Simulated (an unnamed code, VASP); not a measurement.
# Cross-check of AlN between VASP and the unnamed code

One calculation is typed for both programs; each brings its own data sets. How far apart do they land? Of the first pair: The cell is taken from a series of runs on this material, whose earlier steps may have relaxed, scaled, displaced or heated it; both programs get it as it stands.

Main program and level: unnamed code; plane waves, with VASP 6.6.1 beside it; LDA.

### Step 1. Set-up

It takes space group P6_3/mmc (No. 194, hexagonal). The conventional cell has a = 3.276 Å, b = 3.276 Å, c = 4.101 Å, α = 90.00°, β = 90.00°, γ = 120.00°. Nearest to Al lie 5 N at 1.89 to 2.05 Å. Nearest to N lie 5 Al at 1.89 to 2.05 Å. Farther neighbours and most contacts between anions are not listed.

### Step 2. VASP: relaxation of cell and atoms, LDA, pair 1

The relaxed volume is the usual yardstick between codes: in a stiff, nearly cubic crystal its relative difference is about their pressure difference at one cell divided by the bulk modulus.

Lines of VASP's logs that name or quote its potential files are left out.

INCAR reads:

```
SYSTEM = AlN
PREC = Accurate
ENCUT = 600
EDIFF = 1E-07
NELM = 120
ISMEAR = 0
SIGMA = 0.01
LREAL = .FALSE.
ALGO = Normal
GGA = CA
NBANDS = 14
LORBIT = 11
LWAVE = .FALSE.
LCHARG = .FALSE.
ISIF = 3
IBRION = 2
NSW = 80
EDIFFG = -0.005
LASPH = .TRUE.
GGA_COMPAT = .FALSE.
NELMIN = 4
EFERMI = MIDGAP
```

POSCAR reads:

```
AlN
1.0
    3.2756810000      0.0000000000      0.0000000000
   -1.6378400000      2.8368230000      0.0000000000
    0.0000000000      0.0000000000      4.1006260000
Al N
2 2
Direct
    0.3333331728      0.6666665492      0.7500001219
    0.6666665219      0.3333334508      0.2500001219
    0.3333331728      0.6666665492      0.2500001219
    0.6666665219      0.3333334508      0.7500001219
```

KPOINTS reads:

```
Automatic mesh
0
Gamma
9 9 8
0 0 0
```

PAW data sets: Al and N (LDA family, release 64).

The run is started by

```console
> mpirun -np 1 vasp_std
```

Numbers of over 12 decimals in the logs are rounded to 6 here.

The log of the run:

```text
[banner, memory and clock lines left out]
running    1 mpi-ranks, on    1 nodes
 distrk:  each k-point on    1 cores,    1 groups
 distr:  one band on    1 cores,    1 groups

 POSCAR found type information on POSCAR AlN
 POSCAR found :  2 types and       4 ions
 LDA part: xc-table for (Slater(with rela. corr.)+CA(PZ))
 , standard interpolation
 POSCAR, INCAR and KPOINTS ok, starting setup
 FFT: planning ... GRIDC
 FFT: planning ... GRID_SOFT
 FFT: planning ... GRID
 WAVECAR not read
 entering main loop
       N       E                     dE             d eps       ncg     rms          rms(c)
DAV:   1     0.512096704106E+02    0.51210E+02   -0.83260E+03  1680   0.117E+03
DAV:   2    -0.334922319033E+02   -0.84702E+02   -0.76709E+02  2360   0.206E+02
DAV:   3    -0.374034993664E+02   -0.39113E+01   -0.38891E+01  2322   0.462E+01
DAV:   4    -0.374289824211E+02   -0.25483E-01   -0.25475E-01  1812   0.442E+00
DAV:   5    -0.374292532375E+02   -0.27082E-03   -0.27081E-03  2298   0.449E-01    0.120E+01
DAV:   6    -0.326099276509E+02    0.48193E+01   -0.13281E+01  2094   0.265E+01    0.417E+00
DAV:   7    -0.325449220796E+02    0.65006E-01   -0.75254E-01  1974   0.546E+00    0.275E+00
DAV:   8    -0.324899310227E+02    0.54991E-01   -0.11541E-01  1998   0.291E+00    0.490E-01
DAV:   9    -0.324839163248E+02    0.60147E-02   -0.19183E-02  2148   0.101E+00    0.236E-01
DAV:  10    -0.324841177342E+02   -0.20141E-03   -0.10641E-03  1878   0.248E-01    0.159E-01
DAV:  11    -0.324840419978E+02    0.75736E-04   -0.12270E-04  2136   0.929E-02    0.309E-02
DAV:  12    -0.324840409031E+02    0.10946E-05   -0.26362E-06  2090   0.121E-02    0.958E-03
DAV:  13    -0.324840404181E+02    0.48506E-06   -0.21552E-06  2148   0.110E-02    0.102E-03
DAV:  14    -0.324840404221E+02   -0.39730E-08   -0.28425E-08  1116   0.151E-03
   1 F= -.32484040E+02 E0= -.32484040E+02  d E =-.324840E+02
 curvature:   0.00 expect dE= 0.000E+00 dE for cont linesearch  0.000E+00
 trial: gam= 0.00000 g(F)=  0.189E-40 g(S)=  0.705E-03 ort = 0.000E+00 (trialstep = 0.100E+01)
 search vector abs. value=  0.705E-03
 bond charge predicted
       N       E                     dE             d eps       ncg     rms          rms(c)
DAV:   1    -0.324851626764E+02   -0.11223E-02   -0.24333E-02  1854   0.142E+00    0.224E-01
DAV:   2    -0.324840861456E+02    0.10765E-02   -0.31172E-03  1938   0.423E-01    0.561E-02
DAV:   3    -0.324840626121E+02    0.23534E-04   -0.13994E-04  1950   0.924E-02    0.212E-02
DAV:   4    -0.324840522358E+02    0.10376E-04   -0.60774E-06  2130   0.195E-02    0.102E-02
DAV:   5    -0.324840501107E+02    0.21251E-05   -0.16798E-06  1980   0.972E-03    0.392E-03
DAV:   6    -0.324840500981E+02    0.12634E-07   -0.56123E-08  1200   0.189E-03
   2 F= -.32484050E+02 E0= -.32484050E+02  d E =-.967605E-05
 trial-energy change:   -0.000010  1 .order   -0.000010   -0.000705    0.000684
 step:   0.5073(harm=  0.5073)  dis= 0.00000  next Energy=   -32.484219 (dE=-0.179E-03)
 bond charge predicted
       N       E                     dE             d eps       ncg     rms          rms(c)
DAV:   1    -0.324844874257E+02   -0.43731E-03   -0.59057E-03  1854   0.700E-01    0.110E-01
DAV:   2    -0.324842265520E+02    0.26087E-03   -0.75202E-04  1932   0.208E-01    0.278E-02
DAV:   3    -0.324842207872E+02    0.57648E-05   -0.34070E-05  1944   0.457E-02    0.105E-02
DAV:   4    -0.324842182920E+02    0.24952E-05   -0.14540E-06  2094   0.955E-03    0.510E-03
DAV:   5    -0.324842177770E+02    0.51503E-06   -0.40664E-07  1968   0.479E-03    0.194E-03
DAV:   6    -0.324842177740E+02    0.29663E-08   -0.13578E-08   972   0.930E-04
   3 F= -.32484218E+02 E0= -.32484218E+02  d E =-.177352E-03
 curvature:  -0.25 expect dE=-0.562E-06 dE for cont linesearch -0.561E-10
 trial: gam= 0.00370 g(F)=  0.682E-40 g(S)=  0.221E-05 ort =-0.395E-06 (trialstep = 0.901E+00)
 search vector abs. value=  0.222E-05
 reached required accuracy - stopping structural energy minimisation
```

Hardware: 1 MPI rank of Intel Xeon Platinum 8488C (Sapphire Rapids), shared host.

From OUTCAR (step 2):

```text
ion  position               nearest neighbor table
   1  0.333  0.667  0.750-   4 1.89   4 1.89   4 1.89   3 2.05   3 2.05   2 2.79   2 2.79   2 2.79
                             2 2.79   2 2.79   2 2.79
   2  0.667  0.333  0.250-   3 1.89   3 1.89   3 1.89   4 2.05   4 2.05   1 2.79   1 2.79   1 2.79
                             1 2.79   1 2.79   1 2.79
   3  0.333  0.667  0.250-   2 1.89   2 1.89   2 1.89   1 2.05   1 2.05
   4  0.667  0.333  0.750-   1 1.89   1 1.89   1 1.89   2 2.05   2 2.05

  LATTYP: Found a hexagonal cell.
 ALAT       =     3.2756810000
 C/A-ratio  =     1.2518392359

 Subroutine GETGRP returns: Found 24 space group operations
 (whereof 12 operations were pure point group operations)

The static configuration has the point symmetry D_3d.
 The point group associated with its full space group is D_6h.

 Found     60 irreducible k-points:

   k-points           NKPTS =     60   k-points in BZ     NKDIM =     60   number of bands    NBANDS=     14

   dimension x,y,z NGX =    28 NGY =   28 NGZ =   36
   dimension x,y,z NGXF=    56 NGYF=   56 NGZF=   72

   ENCUT  =  600.0 eV  44.10 Ry    6.64 a.u.   6.54  6.54  8.19*2*pi/ulx,y,z

   NELECT =      16.0000    total number of electrons

 k-points in reciprocal lattice and weights: Automatic mesh
   0.00000000  0.00000000  0.00000000       0.002
   0.11111111  0.00000000  0.00000000       0.009
   0.22222222  0.00000000  0.00000000       0.009
   0.33333333  0.00000000  0.00000000       0.009
   0.44444444  0.00000000  0.00000000       0.009
   0.11111111  0.11111111  0.00000000       0.009
   0.22222222  0.11111111  0.00000000       0.019
   0.33333333  0.11111111  0.00000000       0.019
   0.44444444  0.11111111  0.00000000       0.009
[...]
0.33333333  0.22222222  0.50000000       0.019
   0.33333333  0.33333333  0.50000000       0.003

 average (electrostatic) potential at core
       1 -69.0975       2 -69.0975       3 -58.7712       4 -58.7712

 E-fermi :   9.9126

 k-point     1 :       0.0000    0.0000    0.0000
  band No.  band energies     occupation
    ...
      4       4.7224      2.00000
      5       4.7225      2.00000
      6       6.4817      2.00000
      7       6.4817      2.00000
      8       8.1068      2.00000
      9      11.7184      0.00000
     10      12.6807      0.00000
     11      16.3501      0.00000
     12      16.3501      0.00000
     13      19.5128      0.00000
    ...

 k-point     2 :       0.1111    0.0000    0.0000
  band No.  band energies     occupation
    ...
      4       4.2138      2.00000
      5       4.5132      2.00000
      6       6.0056      2.00000
      7       6.5665      2.00000
      8       7.8560      2.00000
      9      12.3100      0.00000
     10      13.2039      0.00000
     11      15.8831      0.00000
     12      16.7281      0.00000
     13      19.0175      0.00000
    ...

 k-point     3 :       0.2222    0.0000    0.0000
  band No.  band energies     occupation
    ...
      4       3.1189      2.00000
      5       4.0891      2.00000
      6       5.1197      2.00000
      7       6.6771      2.00000
      8       7.1630      2.00000
      9      12.9544      0.00000
     10      14.2099      0.00000
     11      15.8488      0.00000
     12      17.3287      0.00000
     13      17.8349      0.00000
    ...

  Total        0.0038607      0.0038607     -0.0124009      0.0000000      0.0000000      0.0000000
  in kB        0.1619190      0.1619190     -0.5201029      0.0000000      0.0000000      0.0000000
  external PRESSURE =      -0.0654217 kB  Pullay stress =       0.0000000 kB

  energy-cutoff  :      600.00
  volume of cell :       38.20
      direct lattice vectors                 reciprocal lattice vectors
     3.278802115  0.000000001  0.000000000     0.304989434  0.176085675 -0.000000000
    -1.639400556  2.839525965  0.000000000    -0.000000000  0.352171458  0.000000000
     0.000000000  0.000000000  4.103124969     0.000000000  0.000000000  0.243716681

 POSITION                                       TOTAL-FORCE (eV/Angst)
 -----------------------------------------------------------------------------------
      0.00000      1.89302      3.07734         0.000000     -0.000000      0.000000
      1.63940      0.94651      1.02578        -0.000000      0.000000      0.000000
      0.00000      1.89302      1.02578         0.000000     -0.000000      0.000000
      1.63940      0.94651      3.07734        -0.000000      0.000000      0.000000
 -----------------------------------------------------------------------------------
    total drift:                                0.000577      0.000015     -0.000322

  FREE ENERGIE OF THE ION-ELECTRON SYSTEM (eV)
  ---------------------------------------------------
  free  energy   TOTEN  =       -32.4842177740 eV

  energy  without entropy=      -32.4842177740  energy(sigma->0) =      -32.48421777

 reached required accuracy - stopping structural energy minimisation

 total charge
# of ion       s       p       d       tot
------------------------------------------
    1        0.349   0.441   0.000   0.790
    2        0.349   0.441   0.000   0.790
    3        1.211   2.633   0.000   3.844
    4        1.211   2.633   0.000   3.844
--------------------------------------------------
tot          3.120   6.148   0.000   9.269

[... 3 further parts left out ...]
```

CONTCAR:

```
AlN
   1.00000000000000
     3.2788021148665325    0.0000000005501075    0.0000000000000000
    -1.6394005564804521    2.8395259645998463    0.0000000000000000
     0.0000000000000000    0.0000000000000000    4.1031249686378191
  Al              N
     2     2
Direct
     0.3333331728000033    0.6666665492000021    0.7500001219000012
     0.6666665218999981    0.3333334507999979    0.2500001219000012
     0.3333331728000033    0.6666665492000021    0.2500001219000012
     0.6666665218999981    0.3333334507999979    0.7500001219000012
```

### Step 3. The unnamed code: relaxation of cell and atoms, LDA, pair 1

The unnamed code runs on its PAW soft_1 files.

The same cell, functional (in two slightly different forms) and mesh now go to the unnamed code, which takes its cutoff from its data sets.

input.yaml reads:

```yaml
crystal:
  lattice:
    - [3.2756806184, 0.0, 0.0]
    - [-1.6378403092, 2.8368226302, 0.0]
    - [0.0, 0.0, 4.1006263668]
  atoms:
    - { symbol: Al, position: [0.3333333333, 0.6666666667, 0.75] }
    - { symbol: Al, position: [0.6666666667, 0.3333333333, 0.25] }
    - { symbol: "N", position: [0.3333333333, 0.6666666667, 0.25] }
    - { symbol: "N", position: [0.6666666667, 0.3333333333, 0.75] }
kpoints:
  mp_grid: { grid: [9, 9, 8] }
hamiltonian:
  xc: lda
  pseudopotentials: { kind: paw, paw: { folder: soft_1 }, xc_functional: pbe }
scf:
  occupations: { method: fixed }
output:
  forces: true
  stress: true
  eigenvalues: true
relax:
  adjacent_minimum: "off"
  f_tol: 0.001
  max_steps: 60
  cell: { stress_tol: 0.01 }
```

The run is started by

```console
> dft run input.yaml --threads 4 --pin off --max-ram 10240MiB --backend cpu --events-out ev --progress --plain --runs-dir out
```

The log of the run:

```text
Engine: dft, aarch64-unknown-linux-gnu
Pseudopotentials: kind: paw
Pseudopotential: Al, paw, valence charge 3, recommended cutoff 420 eV (normal), soft_1/Al.paw
Pseudopotential: N, paw, valence charge 5, recommended cutoff 420 eV (normal), soft_1/N.paw
Functional definition: SPW92
  exchange = slater_x
  correlation = pw_c
Crystal: 4 atoms, lattice volume = 38.105 Å³
Basis set: ecut = 420 eV, 745 PW (Γ)
Bands: 12, of which v1, the nominal top of the filled ones, is band 8 counted from 1 (7 counted from 0)
Symmetry: 24 space group operations
Space group: P63/mmc (ITA 194), of the structure as read, at distance tolerance 3.4e-5 Å
k-points: 60 of 648
Non-local potential: Al, projectors of the file, l = 0: 2, l = 1: 2, l = 2: 1
Non-local potential: N, projectors of the file, l = 0: 2, l = 1: 2, l = 2: 1
PAW form: soft (Blöchl's): semilocal exchange-correlation on the pseudo side does not see the compensation charge
PAW frozen core: Al, regenerated for the run's functional, and the local potential with it (the file was generated under x = pbe(κ = 0.804, μ = 0.219515), c = pbe(β = 0.066725))
PAW frozen core: N, regenerated for the run's functional, and the local potential with it (the file was generated under x = pbe(κ = 0.804, μ = 0.219515), c = pbe(β = 0.066725))
PAW one-centre angular grid: Al, 110 points (default); XC on 64 Gauss nodes
PAW one-centre angular grid: N, 110 points (default); XC on 64 Gauss nodes
Initial density: superposition of atomic densities (chi_scale 0.1, normalization cell, long waves kept (reshape's long-wave potential 0.00 eV rms))
Initial wavefunctions: pseudopotential atomic-orbital guess
Functional: x = slater, c = lda
SCF iter   1: F=—  HF=-1782.321081 eV  |F-HF|=—  |Δ(HF+E_count)|=         —  Δρ=1.38e-1  dr2=8.69e0  ethr=3.10e-3  ⟨swp⟩=4.7  Hψ=3837  notcnv=0  defer=61
preconditioner: auto → none  [insulator: Δε(μ)=5.320 eV  Ē_g=14.966 eV  n_scr=8 (ndim 8)  ℏωp=24.1 eV  f_vac=0.000  ε∞_Penn≈3.6]
SCF iter   2: F=—  HF=-1779.747815 eV  |F-HF|=—  |Δ(HF+E_count)|=    2.57e0  Δρ=7.20e-2  dr2=1.14e0  ethr=3.10e-3  ⟨swp⟩=3.0  Hψ=2136  notcnv=0  defer=107
SCF iter   3: F=—  HF=-1779.390876 eV  |F-HF|=—  |Δ(HF+E_count)|=   3.57e-1  Δρ=2.10e-2  dr2=9.08e-2  ethr=3.10e-3  ⟨swp⟩=2.5  Hψ=1715  notcnv=0  defer=118
SCF iter   4: F=—  HF=-1779.353090 eV  |F-HF|=—  |Δ(HF+E_count)|=   3.78e-2  Δρ=7.26e-4  dr2=9.29e-5  ethr=5.68e-4  ⟨swp⟩=2.0  Hψ=840  notcnv=0  defer=119
SCF iter   5: F=—  HF=-1779.352992 eV  |F-HF|=—  |Δ(HF+E_count)|=   9.81e-5  Δρ=1.84e-4  dr2=7.00e-6  ethr=5.81e-7  ⟨swp⟩=2.0  Hψ=1198  notcnv=0  defer=120
SCF iter   6: F=-1779.352990 eV  HF=-1779.352990 eV  |F-HF|=1.86e-8  |Δ(HF+E_count)|=   1.91e-6  Δρ=2.14e-5  dr2=5.44e-8  ethr=6.25e-10  ⟨swp⟩=6.2  Hψ=4766  notcnv=0
SCF 1 converged in 6 iterations: F = -1779.352990 eV  dr2 = 5.44e-8
  greatest PAW one-centre occupation: 0.784 electrons in one spin orbital (limit 2), on the N atom at site 3 (counted from 0), in its partial waves of l = 0
relax step   1: F+E_penalty+E_count = -1779.35299037 eV  Δ(F+E_penalty+E_count) = +0.000e0 eV  max|allowed force component| = 2.914e-16 eV/Å  Δτ_max = 0.0000 Å  P = -0.002 GPa  Ω = 38.105 Å³  (6 SCF iters, dr2 threshold 1.00e-7 eV, accepted)
Initial density: handed on by an earlier stage of this run
Initial wavefunctions: pseudopotential atomic-orbital guess (no wavefunctions were taken with the density)
iter 1 solved again at ethr=1.20e-8 eV; its pass at ethr=3.10e-3 eV (dr2=1.93e-6 eV) is discarded
SCF iter   1: F=—  HF=-1779.352990 eV  |F-HF|=—  |Δ(HF+E_count)|=         —  Δρ=2.14e-5  dr2=5.47e-8  ethr=1.20e-8  ⟨swp⟩=3.0  Hψ=6110  notcnv=0  defer=120
preconditioner: auto → none  [insulator: Δε(μ)=3.619 eV  Ē_g=13.727 eV  n_scr=8 (ndim 8)  ℏωp=24.1 eV  f_vac=0.000  ε∞_Penn≈4.1]
SCF iter   2: F=—  HF=-1779.352990 eV  |F-HF|=—  |Δ(HF+E_count)|=   1.36e-8  Δρ=1.02e-5  dr2=1.12e-8  ethr=3.42e-10  ⟨swp⟩=1.0  Hψ=722  notcnv=0  defer=120
SCF iter   3: F=—  HF=-1779.352990 eV  |F-HF|=—  |Δ(HF+E_count)|=   2.59e-9  Δρ=1.63e-6  dr2=8.53e-10  ethr=7.00e-11  ⟨swp⟩=2.1  Hψ=1200  notcnv=0  defer=120
SCF iter   4: F=—  HF=-1779.352990 eV  |F-HF|=—  |Δ(HF+E_count)|=  2.55e-10  Δρ=2.18e-7  dr2=1.23e-11  ethr=5.33e-12  ⟨swp⟩=2.0  Hψ=1097  notcnv=0  defer=120
SCF iter   5: F=-1779.352990 eV  HF=-1779.352990 eV  |F-HF|=2.27e-13  |Δ(HF+E_count)|=  1.36e-12  Δρ=3.11e-8  dr2=2.51e-13  ethr=1.00e-12  ⟨swp⟩=7.3  Hψ=4147  notcnv=0
SCF 2 converged in 5 iterations: F = -1779.352990 eV  dr2 = 2.51e-13
relax step   2: F+E_penalty+E_count = -1779.35299038 eV  Δ(F+E_penalty+E_count) = -2.491e-9 eV  max|allowed force component| = 2.382e-16 eV/Å  Δτ_max = 0.0000 Å  P = -0.002 GPa  Ω = 38.105 Å³  stress off target by 7.63e-3 GPa  SCF on the basis re-selected at this cell (its energy is not comparable with the rows above)  (5 SCF iters)
basis re-selected at this cell: Δ(F+E_penalty+E_count) = -2.491e-9 eV, ΔP = -0.000 GPa vs the last step (what re-selecting the basis moved, of the pressure what is left beyond the Pulay correction that the steps carried, after the strain that the cell walked since its last selection, with what the two solves' SCF thresholds leave and, on support functions, any second-order correction that the steps lacked; it is no m [...]
SCF converged after 5 iterations
Free energy (F): -1779.352990 eV
Harris-Foulkes:  -1779.352990 eV  (|F-HF|=2.27e-13)
Internal energy: -1779.352990 eV  (E = F + TS)
E sigma→0 (E₀):  -1779.352990 eV
Fermi energy:    9.192620 eV
--- Per-component energies (eV) ---
  E_band       = 42.533398
  E_kinetic    = 317.720352
  E_local      = -400.829237  (includes V_loc(G=0)·N_el)
  E_nonlocal   = 92.160716
  E_hartree    = 150.021194
  E_xc         = -197.708183
  E_vxc        = -215.648862  (∫ρ·V_xc dr)
  E_paw        = -1129.014891  (= ΣΔE_a)
  E_vpaw       = -50.913706  (= ΣTr[D̂ρ^β])
  E_aug_tail   = 0.001752  (compensation charges beyond the density's cutoff)
  E_ewald      = -611.976215
  E_core_change = 0.271521  (= ΣΔE_core)
  E_smearing   = -0.000000  (= −TS)
  E_closure    = -0.000000  (closes the sum)
  Σ components = -1779.352990   (vs F -1779.352990, Δ=0.00e0)
--- Forces (eV/Å), atoms counted from 1 ---
  atom   1  Al     0.00000000    -0.00000000    -0.00000000
  atom   2  Al     0.00000000     0.00000000     0.00000000
  atom   3  N     -0.00000000     0.00000000     0.00000000
  atom   4  N      0.00000000    -0.00000000    -0.00000000
  max |Σ_I F_I| component: 3.24e-17 eV/Å
--- Stress (GPa, compression-positive) ---
        0.001007      -0.000000      -0.000000
       -0.000000       0.001007      -0.000000
       -0.000000      -0.000000      -0.007634
  P = ⅓ Tr σ = -0.0019 GPa (-0.019 kbar)
--- Band table (eV; the first three rows and the last of 60) ---
  k-point 0: bands = [... 4 lower, 5.8040, 7.5577, 7.5577, 9.1926, 12.8120, 13.7930, 17.4625, 17.4625]
  k-point 1: bands = [... 4 lower, 5.8640, 7.4861, 7.4861, 8.7775, 13.1431, 13.9731, 17.3252, 17.3252]
  k-point 2: bands = [... 4 lower, 6.0381, 7.2822, 7.2822, 7.8241, 13.8510, 14.4482, 17.1577, 17.1577]
  k-point 59: bands = [... 4 lower, 3.8740, 3.8740, 8.3825, 8.3825, 16.0740, 16.0740, 17.6127, 17.6127]
--- Relaxed structure (1 steps of the walk, 1 accepted, 1 SCFs on fresh bases) ---
  F+E_penalty+E_count = -1779.35299038 eV   max|allowed force component| = 2.382e-16 eV/Å   (the final SCF, on the basis selected at the relaxed cell)
  cell:  # Å, volume = 38.1052 Å³
    - [3.275681, 0.0, 0.0]
    - [-1.637840, 2.836823, 0.0]
    - [0.0, 0.0, 4.1006263668]
  atoms:
    - { symbol: Al, position: [0.333333, 0.666667, 0.75] }
    - { symbol: Al, position: [0.666667, 0.333333, 0.25] }
    - { symbol: N, position: [0.333333, 0.666667, 0.25] }
    - { symbol: N, position: [0.666667, 0.333333, 0.75] }
```

Wall time 1.1 s (4 threads of Arm Neoverse V1, shared host); peak memory 0.38 GiB.

In the SCF lines HF is the Harris–Foulkes energy and dr2 the Hartree energy of the density residual, in eV; the loop may stop once dr2 is under the threshold and the program's other checks hold. Hψ counts applications of the Hamiltonian.

### Step 4. Side by side

Known differences besides the potentials themselves: the two LDA forms differ slightly; fixed occupations in the unnamed code, narrow Gaussian smearing in VASP; the cutoff is 420 eV in the unnamed code and 600 eV in VASP; VASP's log shows a relativistic correction to its local exchange, the unnamed code's none; the unnamed code adds a Pulay correction to the stress that steers its cell, VASP none. Total energies have different zeros and are not compared.

Both answers:

```csv
quantity,unnamed code,VASP,difference
volume (Å³),38.11,38.20,-0.25 %
"edge a after relaxation, in the typed setting (Å)",3.276,3.279,-0.09 %
"edge c after relaxation, in the typed setting (Å)",4.101,4.103,-0.06 %
```

(Part 1 of 2 ends here.)

[Lines on the potential files, build, host, timing and source positions are cut from VASP's logs without a mark.]

[Logs are printed without paths, hosts, clocks, repeated set-up lines and the standing remarks that a program may print on its own settings, such as how far it seeks lower states.]

[Hosts, paths, dates, database ids (printed as entryN), source tags and the programs' standing remarks are cut or masked in the printed files.]

[VASP runs that did not converge can be left out without a line of their own.]
